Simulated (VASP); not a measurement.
# Mn6PtRh (P4/mmm) in VASP: single point with PBEsol

Aim: the single point of Mn6PtRh with PBEsol.

All numbers are computed with VASP 6.6.1; they aren't measurements. Logs are shortened: lines on timing, memory, paths and dates and some standing lists are left out, and cuts for length are marked.

**1. The cell of the first run**

It takes space group P4/mmm (No. 123, tetragonal). The conventional cell has a = 3.855 Å, b = 3.855 Å, c = 7.660 Å, α = 90.00°, β = 90.00°, γ = 90.00°. Within 3.6 Å of Mn (site symmetry 4/mmm) lie 4 Pt at 2.73 Å and 8 Mn at 2.73 Å. Within 3.6 Å of Mn (site symmetry 4/mmm) lie 8 Mn at 2.70 Å and 4 Rh at 2.73 Å. Mn (site symmetry 2mm) has 8 Mn at 2.70 to 2.73 Å and 2 Rh at 2.70 Å and 2 Pt at 2.73 Å within 3.6 Å. Within 3.6 Å of Rh (site symmetry 4/mmm) lie 12 Mn at 2.70 to 2.73 Å. Pt (site symmetry 4/mmm) has 12 Mn at 2.73 Å within 3.6 Å.

**2. Single point, PBEsol, collinear spin, antiferromagnetic start**

INCAR

```
SYSTEM = Mn6PtRh
PREC = Accurate
ENCUT = 520
EDIFF = 1E-7
ISMEAR = -1
SIGMA = 0.05
LREAL = .False.
LASPH = .True.
NELM = 150
ALGO = Normal
ISIF = 2
LWAVE = .False.
LCHARG = .False.
ISPIN = 2
MAGMOM = 3.5 -3.5 3.5 3.5 -3.5 -3.5 0 0
LORBIT = 11
LMAXMIX = 4
GGA = PS
NBANDS = 66
KPAR = 8
```

KPOINTS

```
regular mesh
0
Gamma
  12 12 6
  0 0 0
```

POSCAR

```
Mn6PtRh
1.0
    3.8548171900      0.0000000000      0.0000000000
    0.0000000000      3.8548171900      0.0000000000
    0.0000000000      0.0000000000      7.6601139800
Mn Rh Pt
6 1 1
Direct
    0.5000000000      0.5000000000      0.0000000000
    0.5000000000      0.5000000000      0.5000000000
    0.5000000000      0.0000000000      0.2530516500
    0.5000000000      0.0000000000      0.7469483500
    0.0000000000      0.5000000000      0.2530516500
    0.0000000000      0.5000000000      0.7469483500
    0.0000000000      0.0000000000      0.5000000000
    0.0000000000      0.0000000000      0.0000000000
```

Potentials or basis: VASP PAW PBE potentials, release 64 (Mn_pv, Rh_pv, Pt).

Launch:

```console
> cat potpaw_PBE.64/Mn_pv/POTCAR potpaw_PBE.64/Rh_pv/POTCAR potpaw_PBE.64/Pt/POTCAR > POTCAR
> mpirun -np 8 vasp_std > vasp.out
```

OUTCAR:

```text
SYSTEM = Mn6PtRh
   PREC = Accurate
   ENCUT = 520
   EDIFF = 1E-7
   ISMEAR = -1
   LREAL = .False.
   LASPH = .True.
   NELM = 150
   ISIF = 2
   ISPIN = 2
   LORBIT = 11
   GGA = PS

 ion  position               nearest neighbor table
   1  0.500  0.500  0.000-   8 2.73   8 2.73   8 2.73   8 2.73   3 2.73   3 2.73   4 2.73   4 2.73
                             5 2.73   6 2.73   5 2.73   6 2.73
   2  0.500  0.500  0.500-   3 2.70   4 2.70   5 2.70   6 2.70   3 2.70   4 2.70   5 2.70   6 2.70
                             7 2.73   7 2.73   7 2.73   7 2.73
   3  0.500  0.000  0.253-   2 2.70   7 2.70   2 2.70   7 2.70   5 2.73   5 2.73   5 2.73   5 2.73
                             1 2.73   1 2.73   8 2.73   8 2.73
   4  0.500  0.000  0.747-   2 2.70   7 2.70   2 2.70   7 2.70   6 2.73   6 2.73   6 2.73   6 2.73
                             1 2.73   1 2.73   8 2.73   8 2.73
   5  0.000  0.500  0.253-   2 2.70   7 2.70   7 2.70   2 2.70   3 2.73   3 2.73   3 2.73   3 2.73
                             1 2.73   1 2.73   8 2.73   8 2.73
   6  0.000  0.500  0.747-   2 2.70   7 2.70   7 2.70   2 2.70   4 2.73   4 2.73   4 2.73   4 2.73
                             1 2.73   1 2.73   8 2.73   8 2.73
   7  0.000  0.000  0.500-   3 2.70   4 2.70   5 2.70   6 2.70   5 2.70   6 2.70   3 2.70   4 2.70
                             2 2.73   2 2.73   2 2.73   2 2.73
   8  0.000  0.000  0.000-   1 2.73   1 2.73   1 2.73   1 2.73   6 2.73   3 2.73   5 2.73   6 2.73
                             4 2.73   3 2.73   4 2.73   5 2.73

  LATTYP: Found a simple tetragonal cell.
 ALAT       =     3.8548171900
 C/A-ratio  =     1.9871536321

  Lattice vectors:

 A1 = (   3.8548171900,   0.0000000000,   0.0000000000)
 A2 = (   0.0000000000,   3.8548171900,   0.0000000000)
 A3 = (   0.0000000000,   0.0000000000,   7.6601139800)

Analysis of symmetry for initial positions (statically):
=====================================================================
 Subroutine PRICEL returns:
 Original cell was already a primitive cell.

 Routine SETGRP: Setting up the symmetry group for a
 simple tetragonal supercell.

 Subroutine GETGRP returns: Found 16 space group operations
 (whereof 16 operations were pure point group operations)
 out of a pool of 16 trial point group operations.

The static configuration has the point symmetry D_4h.

Analysis of symmetry for dynamics (positions and initial velocities):
=====================================================================
 Subroutine PRICEL returns:
 Original cell was already a primitive cell.

 Routine SETGRP: Setting up the symmetry group for a
 simple tetragonal supercell.

 Subroutine GETGRP returns: Found 16 space group operations
 (whereof 16 operations were pure point group operations)
 out of a pool of 16 trial point group operations.

The dynamic configuration has the point symmetry D_4h.

Analysis of structural, dynamic, and magnetic symmetry:
=====================================================================
 Subroutine PRICEL returns:
 Original cell was already a primitive cell.

 Routine SETGRP: Setting up the symmetry group for a
 simple tetragonal supercell.

 Subroutine GETGRP returns: Found  8 space group operations
 (whereof  8 operations were pure point group operations)
 out of a pool of 16 trial point group operations.

The overall configuration has the point symmetry D_2h.

 Subroutine INISYM returns: Found  8 space group operations
 (whereof  8 operations are pure point group operations),
 and found     1 'primitive' translations

----------------------------------------------------------------------------------------

                                     Primitive cell

  volume of cell :     113.8263

  direct lattice vectors                    reciprocal lattice vectors
     3.854817190  0.000000000  0.000000000     0.259415674  0.000000000  0.000000000
     0.000000000  3.854817190  0.000000000     0.000000000  0.259415674  0.000000000
     0.000000000  0.000000000  7.660113980     0.000000000  0.000000000  0.130546360

  length of vectors
     3.854817190  3.854817190  7.660113980     0.259415674  0.259415674  0.130546360

  position of ions in fractional coordinates (direct lattice)
     0.500000000  0.500000000  0.000000000
     0.500000000  0.500000000  0.500000000
     0.500000000  0.000000000  0.253051650
     0.500000000  0.000000000  0.746948350
     0.000000000  0.500000000  0.253051650
     0.000000000  0.500000000  0.746948350
     0.000000000  0.000000000  0.500000000
     0.000000000  0.000000000  0.000000000

  ion indices of the primitive-cell ions
   primitive index   ion index
                 1           1
                 2           2
                 3           3
                 4           4
                 5           5
                 6           6
                 7           7
                 8           8

----------------------------------------------------------------------------------------

 KPOINTS: regular mesh

Automatic generation of k-mesh.
 Grid dimensions read from file:
 generate k-points for:   12   12    6

 Generating k-lattice:

  Cartesian coordinates                     Fractional coordinates (reciprocal lattice)
     0.021617973  0.000000000  0.000000000     0.083333333  0.000000000  0.000000000
     0.000000000  0.021617973  0.000000000     0.000000000  0.083333333  0.000000000
     0.000000000  0.000000000  0.021757727     0.000000000  0.000000000  0.166666667

  Length of vectors
     0.021617973  0.021617973  0.021757727

  Shift w.r.t. Gamma in fractional coordinates (k-lattice)
     0.000000000  0.000000000  0.000000000

 Subroutine IBZKPT returns following result:
 ===========================================

 Found    196 irreducible k-points:

 Following reciprocal coordinates:
            Coordinates               Weight
  0.000000  0.000000  0.000000      1.000000
  0.083333  0.000000  0.000000      2.000000
  0.000000  0.083333  0.000000      2.000000
  0.166667  0.000000  0.000000      2.000000
  0.000000  0.166667  0.000000      2.000000
  0.250000  0.000000  0.000000      2.000000
[... 16 lines left out ...]
  0.500000  0.083333  0.000000      2.000000
 -0.083333  0.500000  0.000000      2.000000
 [... further k-points ...]
   k-points           NKPTS =    196   k-points in BZ     NKDIM =    196   number of bands    NBANDS=     66
   number of dos      NEDOS =    301   number of ions     NIONS =      8
   total plane-waves  NPLWV =  54000
   dimension x,y,z NGX =    30 NGY =   30 NGZ =   60
   dimension x,y,z NGXF=    60 NGYF=   60 NGZF=  120
   ions per type =               6   1   1
   NGX,Y,Z   is equivalent  to a cutoff of  12.94, 12.94, 13.02 a.u.
   NGXF,Y,Z  is equivalent  to a cutoff of  25.88, 25.88, 26.04 a.u.
 SYSTEM =  Mn6PtRh
   PREC   = accura    normal or accurate (medium, high low for compatibility)
   ISTART =      0    job   : 0-new  1-cont  2-samecut
   ICHARG =      2    charge: 1-file 2-atom 10-const
   ISPIN  =      2    spin polarized calculation?
   LNONCOLLINEAR =      F non collinear calculations
   LSORBIT =      F    spin-orbit coupling
   LASPH  =      T    aspherical Exc in radial PAW
   ENCUT  =  520.0 eV  38.22 Ry    6.18 a.u.   7.17  7.17 14.24*2*pi/ulx,y,z
   NELM   =    150;   NELMIN=  2; NELMDL= -5     # of ELM steps
   EDIFF  = 0.1E-06   stopping-criterion for ELM
   LREAL  =      F    real-space projection
   EDIFFG = 0.1E-05   stopping-criterion for IOM
   NSW    =      0    number of steps for IOM
   IBRION =     -1    ionic relax: 0-MD 1-quasi-New 2-CG
   NFREE  =      0    steps in history (QN), initial steepest desc. (CG)
   ISIF   =      2    stress and relaxation
   ISYM   =      2    0-nonsym 1-usesym 2-fastsym
   POTIM  = 0.5000    time-step for ionic-motion
   TEBEG  =    0.0;   TEEND  =   0.0 temperature during run
   PSTRESS=    0.0 pullay stress
   NELECT =     103.0000    total number of electrons
   NUPDOWN=      -1.0000    fix difference up-down
   EMIN   =  10.00;   EMAX   =-10.00  energy-range for DOS
   EFERMI =   0.00;   METHOD = LEGACY
   ISMEAR =    -1;   SIGMA  =   0.05  broadening in eV -4-tet -1-fermi 0-gaus
   EFERMI_NEDOS =   21; number of points for ismear=-14 and -15
   IALGO  =     38    algorithm
   IMIX   =      4    mixing-type and parameters
     AMIX     =   0.40;   BMIX     =  1.00
     AMIX_MAG =   1.60;   BMIX_MAG =  1.00
  volume/ion in A,a.u.               =      14.23        96.02
  Fermi-wavevector in a.u.,A,eV,Ry     =   1.583457  2.992300 34.114383  2.507336
  Thomas-Fermi vector in A             =   2.683225
   LORBIT       =     11    0 simple, 1 ext, 2 COOP (PROOUT), +10 PAW based schemes
   GGA     = PS    functional components
   LHFCALC =     F    Hartree Fock is set to
   AEXX    =    0.0000 exact exchange contribution
   IVDW    =     0    specifies the selected vdW correction
   LEPSILON=     F    determine dielectric tensor
   LRPA    =     F    only Hartree local field effects (RPA)
 spin polarized calculation
  energy-cutoff  :      520.00
  volume of cell :      113.83
 maximum number of plane-waves:      3092
 NGX is ok and might be reduce to    30
   NGX = 15   NGY = 15   NGZ = 29

 number of electron     103.0000000 magnetization      -0.0000000

 number of electron     102.9999965 magnetization       0.1576348

 Free energy of the ion-electron system (eV)
  ---------------------------------------------------
  ext. energy  EPLUGINS =         0.00000000
  ---------------------------------------------------
  free energy    TOTEN  =       -73.25324915 eV

  energy without entropy =      -73.16484785  energy(sigma->0) =      -73.20904850

 E-fermi :   8.5896     XC(G=0): -12.8547

 val. band max:        8.5890210965   @ k =  -0.0833   0.4167   0.1667
 cond. band min:       8.5896585521   @ k =   0.2500   0.1667   0.1667
 fundamental gap:      0.0006374556
 Fermi energy:         8.5895884706

 spin component 1

 k-point     1 :       0.0000    0.0000    0.0000
  band No.  band energies     occupation
      1     -41.0936      1.00000
      2     -41.0915      1.00000
      3     -41.0800      1.00000
      4     -41.0737      1.00000
      5     -41.0149      1.00000
      6     -41.0062      1.00000
[... 1573 lines left out ...]
     62      10.1525      0.00000
     63      10.7212      0.00000

 [... further k-points ...]

 spin component 2

 k-point     1 :       0.0000    0.0000    0.0000
  band No.  band energies     occupation
      1     -41.0906      1.00000
      2     -41.0886      1.00000
      3     -41.0783      1.00000
      4     -41.0726      1.00000
      5     -41.0204      1.00000
      6     -41.0148      1.00000
[... 1573 lines left out ...]
     62      10.1229      0.00000
     63      10.1632      0.00000

 [... further k-points ...]

 [bands above 63 left out]

------------------------ aborting loop because EDIFF is reached ----------------------------------------

  FORCE on cell =-STRESS in cart. coord.  units (eV):
  Direction    XX          YY          ZZ          XY          YZ          ZX
  --------------------------------------------------------------------------------------
  -------------------------------------------------------------------------------------
  Total      -11.7095594    -12.1087209    -10.7851691      0.0000000      0.0000000      0.0000000
  in kB     -164.8194006   -170.4378496   -151.8080261      0.0000000      0.0000000      0.0000000
  external PRESSURE =    -162.3550921 kB  Pullay stress =       0.0000000 kB

 VOLUME and BASIS-vectors are now :
 -----------------------------------------------------------------------------
  energy-cutoff  :      520.00
  volume of cell :      113.83
      direct lattice vectors                 reciprocal lattice vectors
     3.854817190  0.000000000  0.000000000     0.259415674  0.000000000  0.000000000
     0.000000000  3.854817190  0.000000000     0.000000000  0.259415674  0.000000000
     0.000000000  0.000000000  7.660113980     0.000000000  0.000000000  0.130546360

 POSITION                                       TOTAL-FORCE (eV/Angst)
 -----------------------------------------------------------------------------------
      1.92741      1.92741      0.00000         0.000000      0.000000     -0.000000
      1.92741      1.92741      3.83006         0.000000      0.000000     -0.000000
      1.92741      0.00000      1.93840         0.000000      0.000000      0.228613
      1.92741      0.00000      5.72171         0.000000     -0.000000     -0.228613
      0.00000      1.92741      1.93840         0.000000      0.000000     -0.189167
      0.00000      1.92741      5.72171         0.000000      0.000000      0.189167
      0.00000      0.00000      3.83006         0.000000      0.000000     -0.000000
      0.00000      0.00000      0.00000         0.000000      0.000000     -0.000000
 -----------------------------------------------------------------------------------
    total drift:                                0.000000      0.000000      0.000000

  FREE ENERGIE OF THE ION-ELECTRON SYSTEM (eV)
  ---------------------------------------------------
  free  energy   TOTEN  =       -73.2532491493 eV

  energy  without entropy=      -73.1648478543  energy(sigma->0) =      -73.20904850

 total charge

# of ion       s       p       d       tot
------------------------------------------
    1        0.327   6.265   4.973  11.565
    2        0.342   6.272   4.973  11.587
    3        0.343   6.275   4.937  11.555
    4        0.343   6.275   4.937  11.555
    5        0.342   6.277   4.935  11.555
    6        0.342   6.277   4.935  11.555
    7        0.409   6.271   7.105  13.785
    8        0.736   0.643   7.968   9.347
--------------------------------------------------
tot          3.186  44.555  44.764  92.504

 magnetization (x)

# of ion       s       p       d       tot
------------------------------------------
    1        0.022   0.029   3.010   3.061
    2       -0.023  -0.031  -2.871  -2.925
    3        0.032   0.045   3.140   3.217
    4        0.032   0.045   3.140   3.217
    5       -0.031  -0.048  -3.119  -3.198
    6       -0.031  -0.048  -3.119  -3.198
    7        0.011   0.012  -0.070  -0.047
    8       -0.015  -0.032   0.075   0.028
--------------------------------------------------
tot         -0.003  -0.028   0.185   0.154
```

It took 25 min on 8 MPI ranks of AMD EPYC 7R43 (Zen 3), shared host; peak memory 1.8 GiB.

Results:

```
Free energy                                           : -73.2532 eV
Pressure                                              : -16.2 GPa
Largest force                                         : 0.229 eV/Å
Net moment                                            : 0.16 μB per cell
Site moments                                          : Mn +3.06, -2.92, +3.22, -3.20; Rh -0.05; Pt +0.03 μB
Valence electrons inside the program's atomic spheres : Mn 11.56, 11.59, 11.55; Rh 13.79; Pt 9.35
```

Forces on the atoms (eV/Å):
```
Mn   0.000  0.000  0.000
Mn   0.000  0.000  0.000
Mn   0.000  0.000  0.229
Mn   0.000  0.000 -0.229
Mn   0.000  0.000 -0.189
Mn   0.000  0.000  0.189
Rh   0.000  0.000  0.000
Pt   0.000  0.000  0.000
```

Levels at points of the mesh, in eV from the Fermi level:
Spin up:
```
           k point  band 49  band 50  band 51  band 52  band 53  band 54  band 55  band 56
(0.00, 0.00, 0.00)     0.03     0.31     0.34     0.34     0.56     0.77     1.10     1.30
(0.50, 0.00, 0.00)    -1.40    -1.34    -0.22    -0.05     0.30     0.40     0.57     0.58
(0.00, 0.50, 0.00)    -1.29    -1.17    -0.88    -0.26    -0.13     0.09     0.44     0.44
(0.50, 0.50, 0.00)    -0.49    -0.28    -0.25    -0.07    -0.01     0.08     0.36     0.58
(0.00, 0.00, 0.50)    -0.25    -0.19     0.03     0.39     0.60     0.81     0.91     1.09
(0.50, 0.00, 0.50)    -0.79    -0.76    -0.05    -0.05     0.05     0.07     0.66     0.99
(0.00, 0.50, 0.50)    -1.27    -1.05    -1.05    -0.74    -0.31     0.30     0.70     0.73
(0.50, 0.50, 0.50)    -1.19    -1.01    -0.85    -0.74     0.19     0.25     0.67     0.81
```
Spin down:
```csv
k point,band 48,band 49,band 50,band 51,band 52,band 53,band 54,band 55,band 56,band 57
"(0.00, 0.00, 0.00)",0.02,0.16,0.36,0.36,0.42,0.56,0.78,1.13,1.25,1.26
"(0.50, 0.00, 0.00)",-1.36,-1.35,-1.14,-0.89,-0.25,-0.07,0.08,0.58,0.61,0.93
"(0.00, 0.50, 0.00)",-1.41,-1.37,-1.32,-0.30,-0.03,0.36,0.42,0.59,0.60,1.04
"(0.50, 0.50, 0.00)",-0.56,-0.50,-0.29,-0.25,-0.04,-0.01,0.10,0.40,0.61,0.64
"(0.00, 0.00, 0.50)",-0.45,-0.19,-0.18,0.42,0.50,0.63,0.86,0.90,1.15,1.26
"(0.50, 0.00, 0.50)",-1.52,-1.36,-1.04,-1.00,-0.85,-0.20,0.42,0.76,0.87,0.88
"(0.00, 0.50, 0.50)",-1.29,-1.15,-0.83,-0.01,0.09,0.10,0.12,0.68,0.95,0.97
"(0.50, 0.50, 0.50)",-1.38,-1.15,-1.04,-0.88,-0.45,0.24,0.30,0.69,0.85,0.87
```

Caveat: the PAW data sets were made with another functional, which shifts forces and pressure a little; spin-orbit coupling is left out, which moves the levels of the heavy elements.
